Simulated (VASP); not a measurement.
# Settings for SiC: excitons with model screening

SiC, P6_3mc (no. 186), 4 atoms in the cell. PBE, BSE with a model dielectric function; PAW potentials Si_GW, C_GW (PBE set). VASP 6.6.1.

Wanted: first bright excitation within 0.05 eV; spectrum broadened by 0.3 eV (imaginary part of ε) within 12 %.

k mesh of the G0W0 step: 4 × 4 × 2; Optimised for: exciton energies.

POSCAR:
```
SiC
1.0
    3.0760000000      0.0000000000      0.0000000000
   -1.5380000000      2.6638941420      0.0000000000
    0.0000000000      0.0000000000      5.0480000000
Si C
2 2
Direct
    0.6666666667      0.3333333333      0.5000000000
    0.3333333333      0.6666666667      0.0000000000
    0.6666666667      0.3333333333      0.8850000000
    0.3333333333      0.6666666667      0.3850000000
```

The series start from Conduction bands in the pairs: 8; Valence bands in the pairs: 3; Largest pair energy, which also ends the spectrum (eV): 25; Cutoff of the response function (eV): 120; Grid for exchange-like terms: Normal; k mesh: 4 × 4 × 4. Each series keeps the choices made before it, and each single choice may use up half of a tolerance. Times cover all steps of a run.

## Conduction bands in the pairs

| Conduction bands in the pairs | First bright excitation (eV) | Spectrum broadened by 0.3 eV (imaginary part of ε), largest deviation against the largest value | Time (s) |
|---|---|---|---|
| 2 | 5.069 | 21 % | 152 |
| 4 | 5.069 | 5 % | 154 |
| 8 | 5.068 | 2.5 % | 164 |
| 16 (reference) | 5.068 | 0 % | 197 |

Chosen: 4, the loosest value from which every tighter one stays within half of the tolerance.

## Valence bands in the pairs

| Valence bands in the pairs | First bright excitation (eV) | Spectrum broadened by 0.3 eV (imaginary part of ε), largest deviation against the largest value | Time (s) |
|---|---|---|---|
| 1 | 5.071 | 75 % | 150 |
| 2 | 5.069 | 58 % | 152 |
| 3 | 5.069 | 14 % | 154 |
| 4 | 5.068 | 2.6 % | 156 |
| 6 (reference) | 5.068 | 0 % | 160 |

Chosen: 4.

## Largest pair energy, which also ends the spectrum (eV)

| Largest pair energy, which also ends the spectrum (eV) | First bright excitation (eV) | Spectrum broadened by 0.3 eV (imaginary part of ε), largest deviation against the largest value | Time (s) |
|---|---|---|---|
| 9 | 5.069 | 13 % | 152 |
| 13 | 5.068 | 1.1 % | 154 |
| 18 | 5.068 | 0.077 % | 157 |
| 25 (reference) | 5.068 | 0 % | 156 |

Chosen: 13.

## Cutoff of the response function (eV)

| Cutoff of the response function (eV) | First bright excitation (eV) | Spectrum broadened by 0.3 eV (imaginary part of ε), largest deviation against the largest value | Time (s) |
|---|---|---|---|
| 40 | 5.066 | 17 % | 154 |
| 80 | 5.068 | 5.9 % | 156 |
| 120 | 5.068 | 0.63 % | 154 |
| 180 (reference) | 5.069 | 0 % | 156 |

Chosen: 80.

## Grid for exchange-like terms

| Grid for exchange-like terms | First bright excitation (eV) | Spectrum broadened by 0.3 eV (imaginary part of ε), largest deviation against the largest value | Time (s) |
|---|---|---|---|
| Normal | 5.068 | 0 % | 156 |
| Fast | 5.067 | 0.007 % | 152 |

Chosen: Normal; no other choice that stays within half of the tolerance saves 30 % of the time.

## k mesh

| k mesh | First bright excitation (eV) | Spectrum broadened by 0.3 eV (imaginary part of ε), largest deviation against the largest value | Time (s) |
|---|---|---|---|
| 4 × 4 × 2 | 5.656 | 57 % | 147 |
| 4 × 4 × 4 | 5.068 | 42 % | 156 |
| 6 × 6 × 4 | 5.109 | 17 % | 160 |
| 8 × 8 × 4 (reference) | 5.210 | 0 % | 245 |

Chosen: 8 × 8 × 4; the next looser run is off by more than half of the tolerance, so convergence isn't shown beyond this value.

A joint check of all choices isn't shown.

## The input

INCAR.step1:
```
SYSTEM = SiC
EDIFF    = 1E-8           ! SCF threshold, eV
ENCUT    = 420            ! plane-wave cutoff, eV
ISMEAR   = 0              ! smearing method
KPAR     = 4            
LASPH    = .TRUE.         ! aspherical terms in the spheres
LCHARG   = .FALSE.        ! write CHGCAR
LEPSILON = .TRUE.         ! dielectric tensor by DFPT
LRPA     = .TRUE.       
LWAVE    = .FALSE.        ! write WAVECAR
PREC     = Accurate       ! precision mode
SIGMA    = 0.02           ! smearing width, eV
```

INCAR.step2, as INCAR.step1 but for:
```
- LEPSILON = .TRUE.
- LRPA = .TRUE.
- LWAVE = .FALSE.
+ LWAVE = .TRUE.
```

INCAR.step3, as INCAR.step2 but for:
```
- EDIFF = 1E-8
+ ALGO = Exact
+ EDIFF = 1E-7
+ ISTART = 1
+ LOPTICS = .TRUE.
+ NBANDS = 128
+ NEDOS = 2000
+ NELM = 1
```

INCAR.step4, as INCAR.step3 but for:
```
- ALGO = Exact
- EDIFF = 1E-7
- LOPTICS = .TRUE.
- NEDOS = 2000
- NELM = 1
+ ALGO = EVGW0
+ ENCUTGW = 120
+ NBANDSGW = 32
+ NELMGW = 1
+ NOMEGA = 96
+ OMEGAMAX = 30
+ PRECFOCK = Fast
```

INCAR.step5:
```
SYSTEM = SiC
EDIFF    = 1E-7           ! SCF threshold, eV
ENCUT    = 420            ! plane-wave cutoff, eV
ISMEAR   = 0              ! smearing method
KPAR     = 4            
LASPH    = .TRUE.         ! aspherical terms in the spheres
LCHARG   = .FALSE.        ! write CHGCAR
LOPTICS  = .TRUE.         ! frequency-dependent dielectric function
LWAVE    = .TRUE.         ! write WAVECAR
NBANDS   = 26             ! bands
NEDOS    = 2000           ! points of the DOS
PREC     = Accurate       ! precision mode
SIGMA    = 0.02           ! smearing width, eV
```

INCAR.step6:
```
SYSTEM = SiC
AEXX     = 0.1495         ! exact-exchange fraction
ALGO     = TDHF           ! electronic algorithm
ANTIRES  = 0            
CSHIFT   = 0.15         
EDIFF    = 1E-7           ! SCF threshold, eV
ENCUT    = 420            ! plane-wave cutoff, eV
ENCUTGW  = 80             ! cutoff of the response function
HFSCREEN = 1.47           ! screening, 1/A
IBSE     = 2            
ISMEAR   = 0              ! smearing method
ISTART   = 1            
KPAR     = 4            
LADDER   = .TRUE.       
LASPH    = .TRUE.         ! aspherical terms in the spheres
LCHARG   = .FALSE.        ! write CHGCAR
LFXC     = .FALSE.      
LHARTREE = .TRUE.       
LHFCALC  = .TRUE.         ! exact exchange
LMODELHF = .TRUE.       
LWAVE    = .FALSE.        ! write WAVECAR
NBANDS   = 26             ! bands
NBANDSO  = 4            
NBANDSV  = 4            
NBSEEIG  = 4            
NOMEGA   = 1000           ! frequency points
OMEGAMAX = 13           
PREC     = Accurate       ! precision mode
PRECFOCK = Normal       
SCISSOR  = 0.753        
SIGMA    = 0.02           ! smearing width, eV
```

KPOINTS.step1:
```
k-points
0
Gamma
  10 10 5
```

KPOINTS.step2:
```
k-points
0
Gamma
  4 4 2
```

KPOINTS.step5:
```
Automatic mesh
0
Gamma
  8 8 4
  0 0 0
```

Commands (each step's output is kept before the next begins):
```
cat potpaw_PBE.64/Si_GW/POTCAR potpaw_PBE.64/C_GW/POTCAR > POTCAR
cp INCAR.step1 INCAR
cp KPOINTS.step1 KPOINTS
mpirun -np 4 vasp_std > vasp.out
rm WAVECAR CHG
cp INCAR.step2 INCAR
cp KPOINTS.step2 KPOINTS
mpirun -np 4 vasp_std > vasp.out
cp INCAR.step3 INCAR
mpirun -np 4 vasp_std > vasp.out
cp INCAR.step4 INCAR
mpirun -np 4 vasp_std > vasp.out
rm W*.tmp WAVECAR CHG WAVEDER
cp INCAR.step5 INCAR
cp KPOINTS.step5 KPOINTS
mpirun -np 4 vasp_std > vasp.out
cp INCAR.step6 INCAR
mpirun -np 4 vasp_std > vasp.out
```

Limits: The 8×8×4 mesh is coarse for a spectrum: peaks stand apart that a denser mesh merges; the scissor comes from a small G0W0 step, so absolute energies aren't converged; the pairs hold 4 valence and 4 conduction bands, and what lies beyond is missing from ε; ε and the spectrum are means over the tensor's diagonal, which can differ by direction here.

The chosen input took VASP 6.6.1 245 s on 4 cores (Intel Xeon Platinum 8488C (Sapphire Rapids)), a shared host.

## An input that fails: no ladder

It runs to its end, but against the unchanged starting input it is off by 0.483 eV in the first bright excitation, 71 % in the spectrum broadened by 0.3 eV (imaginary part of ε).

Changes against the starting input:
```
(step 6)
- LADDER = True
+ LADDER = False
```
